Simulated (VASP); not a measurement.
## How PAW data sets and SCF solver change a VASP run on MgO (Periclase)

Aim: find what the PAW data sets and SCF solver change for MgO (Periclase), and what they cost. The atoms are off their equilibrium sites, so that forces can be compared too. The series runs use PBEsol. The PAW data sets tried: minimal 64: Mg O; recommended 54: Mg O; materialsproject 64: Mg_pv O; semicore 64: Mg_sv O; gw 64: Mg_sv_GW O_GW; hard 64: Mg O_h; soft 64: Mg O_s. The SCF solver tried: ALGO = Normal; ALGO = Fast; ALGO = VeryFast; ALGO = All; ALGO = Damped; AMIX = 0.1, BMIX = 0.01; AMIX = 0.8; IMIX = 1, AMIX = 0.2. The atoms of the start are displaced at random from the sites of a Fm-3m cell.

Method: PBEsol; plane waves and PAW (Mg, O), in the first sound run; inputs show where later runs differ, in VASP 6.6.1.

The database entry behind the starting cell differs from later determinations by our own check (about 0.1 % long), so it need not match the best structure at ambient conditions.

## Step 1: Starting point

The structure is triclinic, space group P1 (No. 1). The conventional cell has a = 2.982 Å, b = 2.982 Å, c = 2.982 Å, α = 60.00°, β = 60.00°, γ = 60.00°. Mg has 6 O at 2.03 to 2.19 Å nearest. Nearest to O lie 6 Mg at 2.03 to 2.19 Å. Farther neighbours and most contacts between anions are not listed.

Structure file:

```cif
data_structure
_symmetry_space_group_name_H-M 'P 1'
_symmetry_Int_Tables_number 1
_cell_length_a 2.9819
_cell_length_b 2.9819
_cell_length_c 2.9819
_cell_angle_alpha 60.000
_cell_angle_beta 60.000
_cell_angle_gamma 60.000
_cell_volume 18.75
loop_
_atom_site_label
_atom_site_type_symbol
_atom_site_fract_x
_atom_site_fract_y
_atom_site_fract_z
_atom_site_occupancy
Mg1 Mg 0.97628 0.00678 0.99230 1
O2 O 0.51065 0.49567 0.49691 1
```

## Step 2: PAW data sets: minimal 64: Mg O

Data sets differ in which electrons are valence and how hard the partial waves are. PBEsol restores the gradient expansion of exchange and is tuned for the cells of solids.

INCAR reads:

```
SYSTEM = MgO
PREC = Accurate
ENCUT = 520
EDIFF = 1E-06
NELM = 100
ISMEAR = -1
SIGMA = 0.05
LREAL = .FALSE.
ALGO = Normal
GGA = PS
NBANDS = 10
LORBIT = 11
LWAVE = .FALSE.
LCHARG = .FALSE.
KPAR = 2
ISIF = 2
```

POSCAR reads:

```
MgO
1.0
    0.0000000000      2.1085000000      2.1085000000
    2.1085000000      0.0000000000      2.1085000000
    2.1085000000      2.1085000000      0.0000000000
Mg O
1 1
Direct
   -0.0237230000      0.0067780000     -0.0077010000
    0.5106450000      0.4956740000      0.4969120000
```

KPOINTS reads:

```
Automatic mesh
0
Gamma
9 9 9
0 0 0
```

PAW data sets: Mg and O (PBE family, release 64).

The run is started by

```bash
> mpirun -np 2 vasp_std
```

Output:

```text
[banner, memory and clock lines left out]
running    2 mpi-ranks, on    1 nodes
 distrk:  each k-point on    1 cores,    2 groups
 distr:  one band on    1 cores,    1 groups

 POSCAR found type information on POSCAR MgO
 POSCAR found :  2 types and       2 ions
|                                                                             |
|               ----> ADVICE to this user running VASP <----                  |
|                                                                             |
|     You enforced a specific xc type in the INCAR file but a different       |
|     [... a line on the potential file left out ...]
|     I HOPE YOU KNOW WHAT YOU ARE DOING!                                     |
|                                                                             |

 LDA part: xc-table for (Slater+PW92), standard interpolation
 POSCAR, INCAR and KPOINTS ok, starting setup
 FFT: planning ... GRIDC
 FFT: planning ... GRID_SOFT
 FFT: planning ... GRID
 WAVECAR not read
 entering main loop
       N       E                     dE             d eps       ncg     rms          rms(c)
DAV:   1     0.119462548024E+02    0.11946E+02   -0.46242E+03  8532   0.706E+02
DAV:   2    -0.133376798765E+02   -0.25284E+02   -0.24516E+02  8332   0.136E+02
DAV:   3    -0.138856735522E+02   -0.54799E+00   -0.54739E+00  8520   0.178E+01
DAV:   4    -0.138869717414E+02   -0.12982E-02   -0.12982E-02  8050   0.980E-01
DAV:   5    -0.138869757394E+02   -0.39980E-05   -0.39980E-05  8178   0.541E-02    0.670E+00
DAV:   6    -0.125251159108E+02    0.13619E+01   -0.79841E+00  7464   0.166E+01    0.221E+00
DAV:   7    -0.125008858113E+02    0.24230E-01   -0.45855E-02  7930   0.214E+00    0.130E+00
DAV:   8    -0.124874254184E+02    0.13460E-01   -0.22984E-02  7430   0.188E+00    0.198E-01
DAV:   9    -0.124872064506E+02    0.21897E-03   -0.34085E-04  8420   0.146E-01    0.122E-01
DAV:  10    -0.124871600697E+02    0.46381E-04   -0.29486E-04  7870   0.143E-01    0.847E-03
DAV:  11    -0.124871594115E+02    0.65825E-06   -0.33380E-06  7836   0.184E-02
   1 F= -.12487159E+02 E0= -.12487159E+02  d E =-.478092E-10
```

Run time: 9.2 s. Hardware: 2 MPI ranks of Intel Xeon 6975P-C (Granite Rapids), shared host; peak memory 0.39 GiB.

Lines that name or quote the potential files are left out of all logs, and their timing lines are given in words.

Parts of OUTCAR (step 2):

```text
ion  position               nearest neighbor table
   1  0.976  0.007  0.992-   2 2.03   2 2.06   2 2.10   2 2.12   2 2.16   2 2.19
   2  0.511  0.496  0.497-   1 2.03   1 2.06   1 2.10   1 2.12   1 2.16   1 2.19

  LATTYP: Found a face centered cubic cell.
 ALAT       =     4.2170000000

 Subroutine GETGRP returns: Found  1 space group operations
 (whereof  1 operations were pure point group operations)

The static configuration has the point symmetry C_1 .

 Found    365 irreducible k-points:

   k-points           NKPTS =    365   k-points in BZ     NKDIM =    365   number of bands    NBANDS=     10

   dimension x,y,z NGX =    24 NGY =   24 NGZ =   24
   dimension x,y,z NGXF=    48 NGYF=   48 NGZF=   48

   ENCUT  =  520.0 eV  38.22 Ry    6.18 a.u.   5.54  5.54  5.54*2*pi/ulx,y,z

   NELECT =       8.0000    total number of electrons

 k-points in reciprocal lattice and weights: Automatic mesh
   0.00000000  0.00000000  0.00000000       0.001
   0.11111111  0.00000000  0.00000000       0.003
   0.00000000  0.11111111  0.00000000       0.003
   0.00000000  0.00000000  0.11111111       0.003
   0.11111111  0.11111111  0.11111111       0.003
   0.22222222  0.00000000  0.00000000       0.003
   0.00000000  0.22222222  0.00000000       0.003
   0.00000000  0.00000000  0.22222222       0.003
   0.22222222  0.22222222  0.22222222       0.003
[...]
-0.44444444  0.22222222 -0.22222222       0.003
   0.22222222  0.44444444 -0.33333333       0.003

 average (electrostatic) potential at core
       1 -34.6987       2 -69.5910

 E-fermi :   4.0256

 k-point     1 :       0.0000    0.0000    0.0000
  band No.  band energies     occupation
      1     -14.1517      2.00000
      2       3.0178      2.00000
      3       3.0298      2.00000
      4       3.0339      2.00000
      5       7.6298      0.00000
      6      18.6542      0.00000
      7      18.6870      0.00000
      8      18.7091      0.00000
      9      22.4652      0.00000
    ...

 k-point     2 :       0.1111    0.0000    0.0000
  band No.  band energies     occupation
      1     -14.0202      2.00000
      2       2.2380      2.00000
      3       2.9359      2.00000
      4       2.9481      2.00000
      5       8.3900      0.00000
      6      17.2284      0.00000
      7      18.9437      0.00000
      8      18.9779      0.00000
      9      23.5343      0.00000
    ...

 k-point     3 :       0.0000    0.1111    0.0000
  band No.  band energies     occupation
      1     -14.0202      2.00000
      2       2.2274      2.00000
      3       2.9434      2.00000
      4       2.9560      2.00000
      5       8.3866      0.00000
      6      17.1952      0.00000
      7      18.9591      0.00000
      8      18.9985      0.00000
      9      23.5361      0.00000
    ...

  Total       -0.1050878      0.1684922     -0.0136397      0.0075964     -0.0277655      0.0043639
  in kB       -8.9807352     14.3992391     -1.1656427      0.6491836     -2.3728200      0.3729320
  external PRESSURE =       1.4176204 kB  Pullay stress =       0.0000000 kB

  energy-cutoff  :      520.00
  volume of cell :       18.75
      direct lattice vectors                 reciprocal lattice vectors
     0.000000000  2.108500000  2.108500000    -0.237135404  0.237135404  0.237135404
     2.108500000  0.000000000  2.108500000     0.237135404 -0.237135404  0.237135404
     2.108500000  2.108500000  0.000000000     0.237135404  0.237135404 -0.237135404

 POSITION                                       TOTAL-FORCE (eV/Angst)
 -----------------------------------------------------------------------------------
      2.10655      4.15074      2.07277        -0.070272      0.454718      0.258323
      2.09287      2.12443      2.12182         0.070272     -0.454718     -0.258323
 -----------------------------------------------------------------------------------
    total drift:                                0.000069     -0.000223     -0.000104

  FREE ENERGIE OF THE ION-ELECTRON SYSTEM (eV)
  ---------------------------------------------------
  free  energy   TOTEN  =       -12.4871594115 eV

  energy  without entropy=      -12.4871594114  energy(sigma->0) =      -12.48715941

 total charge
# of ion       s       p       d       tot
------------------------------------------
    1        0.151   0.182   0.080   0.413
    2        1.538   3.541   0.000   5.079
--------------------------------------------------
tot          1.688   3.723   0.080   5.492

[... 3 further parts left out ...]
```

The gap is read on the k-mesh alone, so it is an upper bound where the band edges lie off the mesh. The PAW data sets were made with PBE, which is usual practice but a small mismatch for other functionals.

This step gave:

```
SCF cycles                     : 11
electrons                      : 8
bands                          : 10
irreducible k-points           : 365
symmetry operations            : 1
free energy (TOTEN)            : -12.49 eV
Fermi energy                   : 4.026 eV
pressure                       : 0.1418 GPa
metallic                       : no
valence top at k               : 0, 0, 0
conduction bottom at k         : 0, 0, 0
least direct gap at k          : 0, 0, 0
gap on the k-mesh              : 4.596 eV
least direct gap on the k-mesh : 4.596 eV
```

The series starts at -6.2436 eV an atom and 0.14 GPa, after 11 cycles in 9.2 s.

## Step 3: PAW data sets: recommended 54: Mg O

INCAR is that of step 2.

POSCAR is that of step 2.

KPOINTS is that of step 2.

PAW data sets: Mg and O (PBE family, release 54).

The run is started by

```bash
> mpirun -np 2 vasp_std
```

Output:

```text
[banner, memory and clock lines left out]
running    2 mpi-ranks, on    1 nodes
[...]
[... a notice as in an earlier step ...]

 LDA part: xc-table for (Slater+PW92), standard interpolation
 POSCAR, INCAR and KPOINTS ok, starting setup
[...]
entering main loop
       N       E                     dE             d eps       ncg     rms          rms(c)
[... 11 cycles as in an earlier step ...]
   1 F= -.12487159E+02 E0= -.12487159E+02  d E =-.478092E-10
```

The job ended after 9.2 s (2 MPI ranks; peak memory 0.37 GiB; 17 s of CPU time).

Parts of OUTCAR (step 3):

```text
[... 6 parts as in an earlier step ...]

[... 1 further part left out ...]
[key lines of the parts left out:]
E-fermi :   4.0256
```

With 8 valence electrons the pressure is 0.14 GPa, +0.00 GPa from the first of the series, after 11 cycles in 9.2 s.

## Step 4: PAW data sets: materialsproject 64: Mg pv O

This step: PBEsol; plane waves and PAW (Mg_pv, O) (VASP 6.6.1).

Changes to INCAR since step 3:

```diff
@@ -2,3 +2,3 @@
 PREC = Accurate
-ENCUT = 520
+ENCUT = 530
 EDIFF = 1E-06
@@ -10,3 +10,3 @@
 GGA = PS
-NBANDS = 10
+NBANDS = 13
 LORBIT = 11
```

POSCAR is that of step 3.

KPOINTS is that of step 3.

The projector-augmented-wave data sets are Mg_pv and O (PBE family, release 64).

The run is started by

```bash
> mpirun -np 2 vasp_std
```

Output:

```text
[... set-up lines as in an earlier step ...]
 entering main loop
       N       E                     dE             d eps       ncg     rms          rms(c)
DAV:   1     0.930615769346E+02    0.93062E+02   -0.96300E+03  9522   0.130E+03
DAV:   2    -0.107018016345E+02   -0.10376E+03   -0.99010E+02 10555   0.328E+02
DAV:   3    -0.138307946165E+02   -0.31290E+01   -0.31234E+01 11800   0.592E+01
DAV:   4    -0.138448583603E+02   -0.14064E-01   -0.14063E-01 10320   0.429E+00
[...]
DAV:   9    -0.124322712193E+02    0.84343E-03   -0.17602E-03 12075   0.359E-01    0.769E-02
DAV:  10    -0.124323044690E+02   -0.33250E-04   -0.16745E-04  9985   0.136E-01    0.924E-03
DAV:  11    -0.124323050127E+02   -0.54377E-06   -0.24476E-06 11300   0.242E-02
   1 F= -.12432305E+02 E0= -.12432305E+02  d E =-.160623E-10
```

The job ended after 11 s (2 MPI ranks; peak memory 0.4 GiB).

Parts of OUTCAR (step 4):

```text
  Total       -0.0415399      0.2347104      0.0508093      0.0078335     -0.0285709      0.0045359
  in kB       -3.5499739     20.0582068      4.3421275      0.6694427     -2.4416534      0.3876322
  external PRESSURE =       6.9501201 kB  Pullay stress =       0.0000000 kB

 POSITION                                       TOTAL-FORCE (eV/Angst)
 -----------------------------------------------------------------------------------
      2.10655      4.15074      2.07277        -0.071646      0.463571      0.263270
      2.09287      2.12443      2.12182         0.071646     -0.463571     -0.263270
 -----------------------------------------------------------------------------------
    total drift:                               -0.000096      0.001570      0.000495

  FREE ENERGIE OF THE ION-ELECTRON SYSTEM (eV)
  ---------------------------------------------------
  free  energy   TOTEN  =       -12.4323050127 eV

  energy  without entropy=      -12.4323050127  energy(sigma->0) =      -12.43230501

[... 3 further parts left out ...]
[key lines of the parts left out:]
E-fermi :   3.7020
```

With 14 valence electrons the pressure is 0.70 GPa, +0.55 GPa from the first of the series, after 11 cycles in 11 s.

## Step 5: PAW data sets: semicore 64: Mg sv O

This step: PBEsol; plane waves and PAW (Mg_sv, O) (VASP 6.6.1).

Changes to INCAR since step 4:

```diff
@@ -2,3 +2,3 @@
 PREC = Accurate
-ENCUT = 530
+ENCUT = 650
 EDIFF = 1E-06
@@ -10,3 +10,3 @@
 GGA = PS
-NBANDS = 13
+NBANDS = 14
 LORBIT = 11
```

POSCAR is that of step 4.

KPOINTS is that of step 4.

Potentials, in the order of the species: Mg_sv and O (PBE family, release 64).

The run is started by

```bash
> mpirun -np 2 vasp_std
```

Output:

```text
[... set-up lines as in an earlier step ...]
 entering main loop
       N       E                     dE             d eps       ncg     rms          rms(c)
DAV:   1     0.136001447727E+03    0.13600E+03   -0.11241E+04 10228   0.159E+03
DAV:   2    -0.816209452101E+01   -0.14416E+03   -0.13719E+03 12196   0.417E+02
DAV:   3    -0.138065235450E+02   -0.56444E+01   -0.56100E+01 14080   0.786E+01
DAV:   4    -0.139084707747E+02   -0.10195E+00   -0.10193E+00 11338   0.983E+00
[...]
DAV:  10    -0.124691617665E+02   -0.76268E-04   -0.23126E-04 11972   0.215E-01    0.199E-02
DAV:  11    -0.124691597023E+02    0.20642E-05   -0.14337E-05 12590   0.535E-02    0.678E-03
DAV:  12    -0.124691599353E+02   -0.23304E-06   -0.95359E-07  8074   0.134E-02
   1 F= -.12469160E+02 E0= -.12469160E+02  d E =-.640418E-10
```

The job ended after 29 s (2 MPI ranks; peak memory 0.49 GiB; 56 s of CPU time).

From OUTCAR (step 5):

```text
  Total       -0.1094663      0.1630337     -0.0182568      0.0078250     -0.0282343      0.0044870
  in kB       -9.3549231     13.9327605     -1.5602186      0.6687165     -2.4128834      0.3834555
  external PRESSURE =       1.0058729 kB  Pullay stress =       0.0000000 kB

 POSITION                                       TOTAL-FORCE (eV/Angst)
 -----------------------------------------------------------------------------------
      2.10655      4.15074      2.07277        -0.071008      0.459180      0.261341
      2.09287      2.12443      2.12182         0.071008     -0.459180     -0.261341
 -----------------------------------------------------------------------------------
    total drift:                                0.000317     -0.001545     -0.000437

  FREE ENERGIE OF THE ION-ELECTRON SYSTEM (eV)
  ---------------------------------------------------
  free  energy   TOTEN  =       -12.4691599353 eV

  energy  without entropy=      -12.4691599353  energy(sigma->0) =      -12.46915994

[... 3 further parts left out ...]
[key lines of the parts left out:]
E-fermi :   3.7449
```

With 16 valence electrons the pressure is 0.10 GPa, -0.04 GPa from the first of the series, after 12 cycles in 29 s.

## Step 6: PAW data sets: GW 64: Mg sv GW O GW

This step: PBEsol; plane waves and PAW (Mg_sv_GW, O_GW) (VASP 6.6.1).

Changes to INCAR since step 5:

```diff
@@ -2,3 +2,3 @@
 PREC = Accurate
-ENCUT = 650
+ENCUT = 560
 EDIFF = 1E-06
```

POSCAR is that of step 5.

KPOINTS is that of step 5.

PAW data sets: Mg_sv_GW and O_GW (PBE family, release 64).

The run is started by

```bash
> mpirun -np 2 vasp_std
```

Output:

```text
[... set-up lines as in an earlier step ...]
 entering main loop
       N       E                     dE             d eps       ncg     rms          rms(c)
DAV:   1     0.124384891800E+03    0.12438E+03   -0.95079E+03 12174   0.246E+03
DAV:   2    -0.217665487674E+02   -0.14615E+03   -0.13387E+03 15244   0.664E+02
DAV:   3    -0.275962081044E+02   -0.58297E+01   -0.58125E+01 13690   0.982E+01
DAV:   4    -0.277230793981E+02   -0.12687E+00   -0.12685E+00 11754   0.170E+01
[...]
DAV:  10    -0.264212533171E+02   -0.10522E-04   -0.13589E-04 12482   0.386E-01    0.290E-02
DAV:  11    -0.264212477188E+02    0.55983E-05   -0.17993E-05 15964   0.120E-01    0.852E-03
DAV:  12    -0.264212481450E+02   -0.42620E-06   -0.72516E-07  7366   0.286E-02
   1 F= -.26421248E+02 E0= -.26421248E+02  d E =-.874987E-10
```

Run time: 15 s. Hardware: 2 MPI ranks; peak memory 0.43 GiB.

From OUTCAR (step 6):

```text
  Total       -0.0998146      0.1691040     -0.0097172      0.0073561     -0.0266679      0.0043537
  in kB       -8.5300966     14.4515248     -0.8304234      0.6286494     -2.2790188      0.3720632
  external PRESSURE =       1.6970016 kB  Pullay stress =       0.0000000 kB

 POSITION                                       TOTAL-FORCE (eV/Angst)
 -----------------------------------------------------------------------------------
      2.10655      4.15074      2.07277        -0.069837      0.452214      0.256556
      2.09287      2.12443      2.12182         0.069837     -0.452214     -0.256556
 -----------------------------------------------------------------------------------
    total drift:                               -0.000069      0.002157      0.000245

  FREE ENERGIE OF THE ION-ELECTRON SYSTEM (eV)
  ---------------------------------------------------
  free  energy   TOTEN  =       -26.4212481450 eV

  energy  without entropy=      -26.4212481449  energy(sigma->0) =      -26.42124814

[... 1 part as in an earlier step ...]

[... 2 further parts left out ...]
[key lines of the parts left out:]
E-fermi :   4.5659
```

With 16 valence electrons the pressure is 0.17 GPa, +0.03 GPa from the first of the series, after 12 cycles in 15 s.

## Step 7: PAW data sets: hard 64: Mg O h

This step: PBEsol; plane waves and PAW (Mg, O_h) (VASP 6.6.1).

Changes to INCAR since step 6:

```diff
@@ -2,3 +2,3 @@
 PREC = Accurate
-ENCUT = 560
+ENCUT = 1000
 EDIFF = 1E-06
@@ -10,3 +10,3 @@
 GGA = PS
-NBANDS = 14
+NBANDS = 10
 LORBIT = 11
```

POSCAR is that of step 6.

KPOINTS is that of step 6.

The projector-augmented-wave data sets are Mg and O_h (PBE family, release 64).

The run is started by

```bash
> mpirun -np 2 vasp_std
```

Output:

```text
[... set-up lines as in an earlier step ...]
 entering main loop
       N       E                     dE             d eps       ncg     rms          rms(c)
DAV:   1     0.488535693104E+02    0.48854E+02   -0.63915E+03  7324   0.122E+03
DAV:   2    -0.994726284903E+01   -0.58801E+02   -0.55755E+02  9662   0.190E+02
DAV:   3    -0.138586830236E+02   -0.39114E+01   -0.39029E+01  8494   0.543E+01
DAV:   4    -0.138777467366E+02   -0.19064E-01   -0.19061E-01  8218   0.417E+00
[...]
DAV:   9    -0.124956326913E+02    0.42980E-03   -0.50685E-04  8514   0.217E-01    0.183E-01
DAV:  10    -0.124954558977E+02    0.17679E-03   -0.67146E-04  8036   0.245E-01    0.925E-03
DAV:  11    -0.124954561002E+02   -0.20254E-06   -0.54672E-06  7808   0.281E-02
   1 F= -.12495456E+02 E0= -.12495456E+02  d E =-.463386E-10
```

Run time: 25 s. Hardware: 2 MPI ranks; peak memory 0.65 GiB.

Parts of OUTCAR (step 7):

```text
  Total       -0.0925936      0.1797991     -0.0015946      0.0075603     -0.0277279      0.0043657
  in kB       -7.9129951     15.3655230     -0.1362751      0.6460962     -2.3696075      0.3730863
  external PRESSURE =       2.4387509 kB  Pullay stress =       0.0000000 kB

 POSITION                                       TOTAL-FORCE (eV/Angst)
 -----------------------------------------------------------------------------------
      2.10655      4.15074      2.07277        -0.069986      0.453152      0.257400
      2.09287      2.12443      2.12182         0.069986     -0.453152     -0.257400
 -----------------------------------------------------------------------------------
    total drift:                                0.000167     -0.000983     -0.000632

  FREE ENERGIE OF THE ION-ELECTRON SYSTEM (eV)
  ---------------------------------------------------
  free  energy   TOTEN  =       -12.4954561002 eV

  energy  without entropy=      -12.4954561002  energy(sigma->0) =      -12.49545610

[... 1 part as in an earlier step ...]

[... 2 further parts left out ...]
[key lines of the parts left out:]
E-fermi :   4.4343
```

With 8 valence electrons the pressure is 0.24 GPa, +0.10 GPa from the first of the series, after 11 cycles in 25 s.

(Part 1 of 3 ends here.)

[Lines on the potential files, build, host, timing and source positions are cut from VASP's logs without a mark.]

[Logs are printed without paths, hosts, clocks, repeated set-up lines and the standing remarks that a program may print on its own settings, such as how far it seeks lower states.]

[Hosts, paths, dates, database ids (printed as entryN), source tags and the programs' standing remarks are cut or masked in the printed files.]

[A measured line is paired with the nearest computed mode of its activity, which favours agreement.]

[In band tables of VASP the shares of atoms and orbitals are scaled to a sum of 1 inside the atoms' spheres.]
